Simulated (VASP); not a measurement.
# LaReN3 (Pm-3m) in VASP: a series of runs

The runs below take LaReN3 through single point, relaxation of cell and atoms, with PBEsol.

Everything below comes from runs of VASP 6.6.1. Logs are shortened: lines on timing, memory, paths and dates and some standing lists are left out, and cuts for length are marked.

### Step 1. The cell of the first run

The structure is cubic, space group Pm-3m (No. 221). Conventional cell: a = 3.924 Å, b = 3.924 Å, c = 3.924 Å, α = 90.00°, β = 90.00°, γ = 90.00°. Within 3.7 Å of La (site symmetry m-3m) lie 12 N at 2.77 Å and 8 Re at 3.40 Å. Within 2.6 Å of N (site symmetry 4/mmm) lie 2 Re at 1.96 Å. Within 2.6 Å of Re (site symmetry m-3m) lie 6 N at 1.96 Å.

### Step 2. Single point, PBEsol

File INCAR:

```
PREC     = Accurate       # precision mode
ENCUT    = 520            # plane-wave cutoff, eV
EDIFF    = 1E-7           # SCF threshold, eV
ISMEAR   = 0              # smearing method
SIGMA    = 0.1            # smearing width, eV
LREAL    = F              # projectors in reciprocal space
LASPH    = T              # aspherical terms in the spheres
NELM     = 60             # most SCF steps
ALGO     = Normal         # electronic algorithm
ISIF     = 2              # what is computed and relaxed
LWAVE    = F              # write WAVECAR
LCHARG   = F              # write CHGCAR
GGA      = PS             # functional
NBANDS   = 24             # bands
```

File KPOINTS:

```
regular mesh
0
Gamma
  6 6 6
```

File POSCAR:

```
LaReN3
1.0
    3.9240523935      0.0000000000      0.0000000000
    0.0000000000      3.9240523935      0.0000000000
    0.0000000000      0.0000000000      3.9240523935
La N Re
1 3 1
Direct
    0.0000000000      0.0000000000      0.0000000000
    0.0000000000      0.5000000000      0.5000000000
    0.5000000000      0.0000000000      0.5000000000
    0.5000000000      0.5000000000      0.0000000000
    0.5000000000      0.5000000000      0.5000000000
```

Potentials or basis: VASP PAW PBE potentials, release 64 (La, N, Re).

The run is started by

```console
cat potpaw_PBE.64/La/POTCAR potpaw_PBE.64/N/POTCAR potpaw_PBE.64/Re/POTCAR > POTCAR
mpirun -np 1 vasp_std > vasp.out
```

OUTCAR:

```text
PREC = Accurate
   ENCUT = 520
   EDIFF = 1E-7
   ISMEAR = 0
   LREAL = F
   LASPH = T
   NELM = 60
   ISIF = 2
   GGA = PS

 ion  position               nearest neighbor table
   1  0.000  0.000  0.000-   5 3.40   5 3.40   5 3.40   5 3.40   5 3.40   5 3.40   5 3.40   5 3.40

   2  0.000  0.500  0.500-   5 1.96   5 1.96
   3  0.500  0.000  0.500-   5 1.96   5 1.96
   4  0.500  0.500  0.000-   5 1.96   5 1.96
   5  0.500  0.500  0.500-   2 1.96   3 1.96   4 1.96   4 1.96   3 1.96   2 1.96   1 3.40   1 3.40
                             1 3.40   1 3.40   1 3.40   1 3.40   1 3.40   1 3.40

  LATTYP: Found a simple cubic cell.
 ALAT       =     3.9240523935

  Lattice vectors:

 A1 = (   3.9240523935,   0.0000000000,   0.0000000000)
 A2 = (   0.0000000000,   3.9240523935,   0.0000000000)
 A3 = (   0.0000000000,   0.0000000000,   3.9240523935)

Analysis of symmetry for initial positions (statically):
=====================================================================
 Subroutine PRICEL returns:
 Original cell was already a primitive cell.

 Routine SETGRP: Setting up the symmetry group for a
 simple cubic supercell.

 Subroutine GETGRP returns: Found 48 space group operations
 (whereof 48 operations were pure point group operations)
 out of a pool of 48 trial point group operations.

The static configuration has the point symmetry O_h .

Analysis of symmetry for dynamics (positions and initial velocities):
=====================================================================
 Subroutine PRICEL returns:
 Original cell was already a primitive cell.

 Routine SETGRP: Setting up the symmetry group for a
 simple cubic supercell.

 Subroutine GETGRP returns: Found 48 space group operations
 (whereof 48 operations were pure point group operations)
 out of a pool of 48 trial point group operations.

The dynamic configuration has the point symmetry O_h .

 Subroutine INISYM returns: Found 48 space group operations
 (whereof 48 operations are pure point group operations),
 and found     1 'primitive' translations

----------------------------------------------------------------------------------------

                                     Primitive cell

  volume of cell :      60.4233

  direct lattice vectors                    reciprocal lattice vectors
     3.924052393  0.000000000  0.000000000     0.254838595  0.000000000  0.000000000
     0.000000000  3.924052393  0.000000000     0.000000000  0.254838595  0.000000000
     0.000000000  0.000000000  3.924052393     0.000000000  0.000000000  0.254838595

  length of vectors
     3.924052393  3.924052393  3.924052393     0.254838595  0.254838595  0.254838595

  position of ions in fractional coordinates (direct lattice)
     0.000000000  0.000000000  0.000000000
     0.000000000  0.500000000  0.500000000
     0.500000000  0.000000000  0.500000000
     0.500000000  0.500000000  0.000000000
     0.500000000  0.500000000  0.500000000

  ion indices of the primitive-cell ions
   primitive index   ion index
                 1           1
                 2           2
                 3           3
                 4           4
                 5           5

----------------------------------------------------------------------------------------

 KPOINTS: regular mesh

Automatic generation of k-mesh.
 Grid dimensions read from file:
 generate k-points for:    6    6    6

 Generating k-lattice:

  Cartesian coordinates                     Fractional coordinates (reciprocal lattice)
     0.042473099  0.000000000  0.000000000     0.166666667  0.000000000  0.000000000
     0.000000000  0.042473099  0.000000000     0.000000000  0.166666667  0.000000000
     0.000000000  0.000000000  0.042473099     0.000000000  0.000000000  0.166666667

  Length of vectors
     0.042473099  0.042473099  0.042473099

  Shift w.r.t. Gamma in fractional coordinates (k-lattice)
     0.000000000  0.000000000  0.000000000

 Subroutine IBZKPT returns following result:
 ===========================================

 Found     20 irreducible k-points:

 Following reciprocal coordinates:
            Coordinates               Weight
  0.000000  0.000000  0.000000      1.000000
  0.166667  0.000000  0.000000      6.000000
  0.333333  0.000000  0.000000      6.000000
  0.500000  0.000000  0.000000      3.000000
  0.166667  0.166667  0.000000     12.000000
  0.333333  0.166667  0.000000     24.000000
[... 12 lines left out ...]
  0.500000  0.500000  0.333333      6.000000
  0.500000  0.500000  0.500000      1.000000
   k-points           NKPTS =     20   k-points in BZ     NKDIM =     20   number of bands    NBANDS=     24
   number of dos      NEDOS =    301   number of ions     NIONS =      5
   total plane-waves  NPLWV =  27000
   dimension x,y,z NGX =    30 NGY =   30 NGZ =   30
   dimension x,y,z NGXF=    60 NGYF=   60 NGZF=   60
   ions per type =               1   3   1
   NGX,Y,Z   is equivalent  to a cutoff of  12.71, 12.71, 12.71 a.u.
   NGXF,Y,Z  is equivalent  to a cutoff of  25.42, 25.42, 25.42 a.u.
 SYSTEM =  unknown system
   PREC   = accura    normal or accurate (medium, high low for compatibility)
   ISTART =      0    job   : 0-new  1-cont  2-samecut
   ICHARG =      2    charge: 1-file 2-atom 10-const
   ISPIN  =      1    spin polarized calculation?
   LNONCOLLINEAR =      F non collinear calculations
   LSORBIT =      F    spin-orbit coupling
   LASPH  =      T    aspherical Exc in radial PAW
   ENCUT  =  520.0 eV  38.22 Ry    6.18 a.u.   7.30  7.30  7.30*2*pi/ulx,y,z
   NELM   =     60;   NELMIN=  2; NELMDL= -5     # of ELM steps
   EDIFF  = 0.1E-06   stopping-criterion for ELM
   LREAL  =      F    real-space projection
   EDIFFG = 0.1E-05   stopping-criterion for IOM
   NSW    =      0    number of steps for IOM
   IBRION =     -1    ionic relax: 0-MD 1-quasi-New 2-CG
   NFREE  =      0    steps in history (QN), initial steepest desc. (CG)
   ISIF   =      2    stress and relaxation
   ISYM   =      2    0-nonsym 1-usesym 2-fastsym
   POTIM  = 0.5000    time-step for ionic-motion
   TEBEG  =    0.0;   TEEND  =   0.0 temperature during run
   PSTRESS=    0.0 pullay stress
   NELECT =      33.0000    total number of electrons
   NUPDOWN=      -1.0000    fix difference up-down
   EMIN   =  10.00;   EMAX   =-10.00  energy-range for DOS
   EFERMI =   0.00;   METHOD = LEGACY
   ISMEAR =     0;   SIGMA  =   0.10  broadening in eV -4-tet -1-fermi 0-gaus
   EFERMI_NEDOS =   21; number of points for ismear=-14 and -15
   IALGO  =     38    algorithm
   IMIX   =      4    mixing-type and parameters
     AMIX     =   0.40;   BMIX     =  1.00
     AMIX_MAG =   1.60;   BMIX_MAG =  1.00
  volume/ion in A,a.u.               =      12.08        81.55
  Fermi-wavevector in a.u.,A,eV,Ry     =   1.338170  2.528775 24.363945  1.790699
  Thomas-Fermi vector in A             =   2.466662
   LORBIT       =      0    0 simple, 1 ext, 2 COOP (PROOUT), +10 PAW based schemes
   GGA     = PS    functional components
   LHFCALC =     F    Hartree Fock is set to
   AEXX    =    0.0000 exact exchange contribution
   IVDW    =     0    specifies the selected vdW correction
   LEPSILON=     F    determine dielectric tensor
   LRPA    =     F    only Hartree local field effects (RPA)
 non-spin polarized calculation
 Gauss-broadening in eV      SIGMA  =   0.10
  energy-cutoff  :      520.00
  volume of cell :       60.42
 maximum number of plane-waves:      1647
 NGX is ok and might be reduce to    30
   NGX = 15   NGY = 15   NGZ = 15

 number of electron      32.9999996 magnetization

 Free energy of the ion-electron system (eV)
  ---------------------------------------------------
  ext. energy  EPLUGINS =         0.00000000
  ---------------------------------------------------
  free energy    TOTEN  =       -48.73532420 eV

  energy without entropy =      -48.72400429  energy(sigma->0) =      -48.72966425

 E-fermi :   9.0191     XC(G=0): -12.3617

 val. band max:        8.9958338721   @ k =   0.1667   0.0000   0.0000
 cond. band min:       9.0329697994   @ k =   0.1667   0.1667   0.1667
 fundamental gap:      0.0371359273
 Fermi energy:         9.0190605815

 k-point     1 :       0.0000    0.0000    0.0000
  band No.  band energies     occupation
      1     -22.8952      2.00000
      2      -7.1114      2.00000
      3      -6.5697      2.00000
      4      -6.5697      2.00000
      5      -6.5697      2.00000
      6      -5.5936      2.00000
[... 16 lines left out ...]
     23      12.4751      0.00000
     24      12.4751      0.00000

 k-point     2 :       0.1667    0.0000    0.0000
  band No.  band energies     occupation
      1     -22.8798      2.00000
      2      -7.7666      2.00000
      3      -6.5477      2.00000
      4      -6.5477      2.00000
      5      -6.0750      2.00000
      6      -5.5680      2.00000
[... 16 lines left out ...]
     23      12.4287      0.00000
     24      12.4289      0.00000

 k-point     3 :       0.3333    0.0000    0.0000
  band No.  band energies     occupation
      1     -22.8488      2.00000
      2      -8.4578      2.00000
      3      -6.5029      2.00000
      4      -6.5029      2.00000
      5      -5.5154      2.00000
      6      -5.2514      2.00000
[... 16 lines left out ...]
     23      12.3750      0.00000
     24      12.3750      0.00000

 k-point     4 :       0.5000    0.0000    0.0000
  band No.  band energies     occupation
      1     -22.8332      2.00000
      2      -8.7178      2.00000
      3      -6.4802      2.00000
      4      -6.4802      2.00000
      5      -5.4884      2.00000
      6      -4.6481      2.00000
[... 16 lines left out ...]
     23      12.3628      0.00000
     24      12.3691      0.00000

 k-point     5 :       0.1667    0.1667    0.0000
  band No.  band energies     occupation
      1     -22.8653      2.00000
      2      -7.8560      2.00000
      3      -7.0214      2.00000
      4      -6.5226      2.00000
      5      -5.6009      2.00000
      6      -5.2916      2.00000
[... 16 lines left out ...]
     23      12.3562      0.00000
     24      12.4045      0.00000

 k-point     6 :       0.3333    0.1667    0.0000
  band No.  band energies     occupation
      1     -22.8360      2.00000
      2      -8.2991      2.00000
      3      -6.9907      2.00000
      4      -6.4717      2.00000
      5      -5.4106      2.00000
      6      -4.8413      2.00000
[... 16 lines left out ...]
     23      12.2927      0.00000
     24      12.3687      0.00000
[... 271 lines left out ...]
 k-point    17 :       0.3333    0.3333    0.3333
  band No.  band energies     occupation
      1     -22.7731      2.00000
      2      -7.5753      2.00000
      3      -7.1431      2.00000
      4      -7.1431      2.00000
      5      -4.6411      2.00000
      6      -4.6411      2.00000
[... 16 lines left out ...]
     23      12.3974      0.00000
     24      12.3995      0.00000

 k-point    18 :       0.5000    0.3333    0.3333
  band No.  band energies     occupation
      1     -22.7606      2.00000
      2      -7.5289      2.00000
      3      -7.2050      2.00000
      4      -6.9872      2.00000
      5      -4.8921      2.00000
      6      -4.7132      2.00000
[... 16 lines left out ...]
     23      12.4141      0.00000
     24      12.4243      0.00000

 k-point    19 :       0.5000    0.5000    0.3333
  band No.  band energies     occupation
      1     -22.7484      2.00000
      2      -7.3010      2.00000
      3      -7.3010      2.00000
      4      -6.9608      2.00000
      5      -5.1344      2.00000
      6      -4.3136      2.00000
[... 16 lines left out ...]
     23      12.5414      0.00000
     24      12.5436      0.00000

 k-point    20 :       0.5000    0.5000    0.5000
  band No.  band energies     occupation
      1     -22.7362      2.00000
      2      -7.1432      2.00000
      3      -7.1432      2.00000
      4      -7.1432      2.00000
      5      -4.6143      2.00000
      6      -4.6143      2.00000
[... 16 lines left out ...]
     23      12.7364      0.00000
     24      12.7364      0.00000

------------------------ aborting loop because EDIFF is reached ----------------------------------------

  FORCE on cell =-STRESS in cart. coord.  units (eV):
  Direction    XX          YY          ZZ          XY          YZ          ZX
  --------------------------------------------------------------------------------------
  -------------------------------------------------------------------------------------
  Total        0.8160031      0.8160031      0.8160031      0.0000000     -0.0000000      0.0000000
  in kB       21.6370466     21.6370466     21.6370466      0.0000000     -0.0000000      0.0000000
  external PRESSURE =      21.6370466 kB  Pullay stress =       0.0000000 kB

 VOLUME and BASIS-vectors are now :
 -----------------------------------------------------------------------------
  energy-cutoff  :      520.00
  volume of cell :       60.42
      direct lattice vectors                 reciprocal lattice vectors
     3.924052393  0.000000000  0.000000000     0.254838595  0.000000000  0.000000000
     0.000000000  3.924052393  0.000000000     0.000000000  0.254838595  0.000000000
     0.000000000  0.000000000  3.924052393     0.000000000  0.000000000  0.254838595

 POSITION                                       TOTAL-FORCE (eV/Angst)
 -----------------------------------------------------------------------------------
      0.00000      0.00000      0.00000         0.000000      0.000000      0.000000
      0.00000      1.96203      1.96203         0.000000      0.000000      0.000000
      1.96203      0.00000      1.96203         0.000000      0.000000      0.000000
      1.96203      1.96203      0.00000         0.000000      0.000000      0.000000
      1.96203      1.96203      1.96203         0.000000      0.000000      0.000000
 -----------------------------------------------------------------------------------
    total drift:                                0.000000      0.000000     -0.000000

  FREE ENERGIE OF THE ION-ELECTRON SYSTEM (eV)
  ---------------------------------------------------
  free  energy   TOTEN  =       -48.7353241994 eV

  energy  without entropy=      -48.7240042926  energy(sigma->0) =      -48.72966425
```

It took 41 s on 1 thread of Intel Xeon Platinum 8488C (Sapphire Rapids), shared host; peak memory 0.2 GiB.

Results:

```
Free energy            : -48.7353 eV
Pressure               : 2.2 GPa
Band gap on the k mesh : zero (an odd number of electrons rules out a gap without spin polarisation)
```

Caveat: the PAW data sets were made with another functional, which shifts forces and pressure a little; spin-orbit coupling is left out, which moves the levels of the heavy elements.

### Step 3. Single point, PBEsol

File INCAR:

```
PREC = Accurate
ENCUT = 520
EDIFF = 1E-7
ISMEAR = 0
SIGMA = 0.05
LREAL = False
LASPH = True
NELM = 60
ALGO = Normal
ISIF = 2
LWAVE = False
LCHARG = False
GGA = PS
NBANDS = 24
```

File KPOINTS:

```
regular mesh
0
Gamma
  8 8 8
```

POSCAR: that of step 2 with these lines changed.

```diff
@@ -2,5 +2,5 @@
 1.0
-    3.9240523935      0.0000000000      0.0000000000
-    0.0000000000      3.9240523935      0.0000000000
-    0.0000000000      0.0000000000      3.9240523935
+    3.9221155980      0.0000000000      0.0000000000
+    0.0000000000      3.9221155980      0.0000000000
+    0.0000000000      0.0000000000      3.9221155980
 La N Re
```

Potentials or basis: VASP PAW PBE potentials, release 64 (La, N, Re).

The run is started by

```console
cat potpaw_PBE.64/La/POTCAR potpaw_PBE.64/N/POTCAR potpaw_PBE.64/Re/POTCAR > POTCAR
mpirun -np 1 vasp_std > vasp.out
```

Run time: 61 s. Hardware: 1 thread of Intel Xeon Platinum 8488C (Sapphire Rapids), shared host; peak memory 0.22 GiB.

It converged, with:

```yaml
Free_energy: -48.7752 eV
Pressure: 2.6 GPa
Band_gap_on_the_k_mesh: zero (an odd number of electrons rules out a gap without spin polarisation)
```

Levels at points of the mesh, in eV from the Fermi level:
```
           k point  band 14  band 15  band 16  band 17  band 18  band 19
(0.00, 0.00, 0.00)    -2.57    -2.57    -2.57    -0.87    -0.87    -0.87
(0.50, 0.00, 0.00)    -3.55    -2.66    -1.57    -1.57     1.58     1.58
(0.50, 0.50, 0.00)    -2.48    -2.48    -0.79     1.40     1.64     1.64
(0.50, 0.50, 0.50)    -0.74    -0.74    -0.74     2.23     2.23     2.23
```

Caveat: the PAW data sets were made with another functional, which shifts forces and pressure a little; spin-orbit coupling is left out, which moves the levels of the heavy elements.

(Continued in part 2 of 2.)
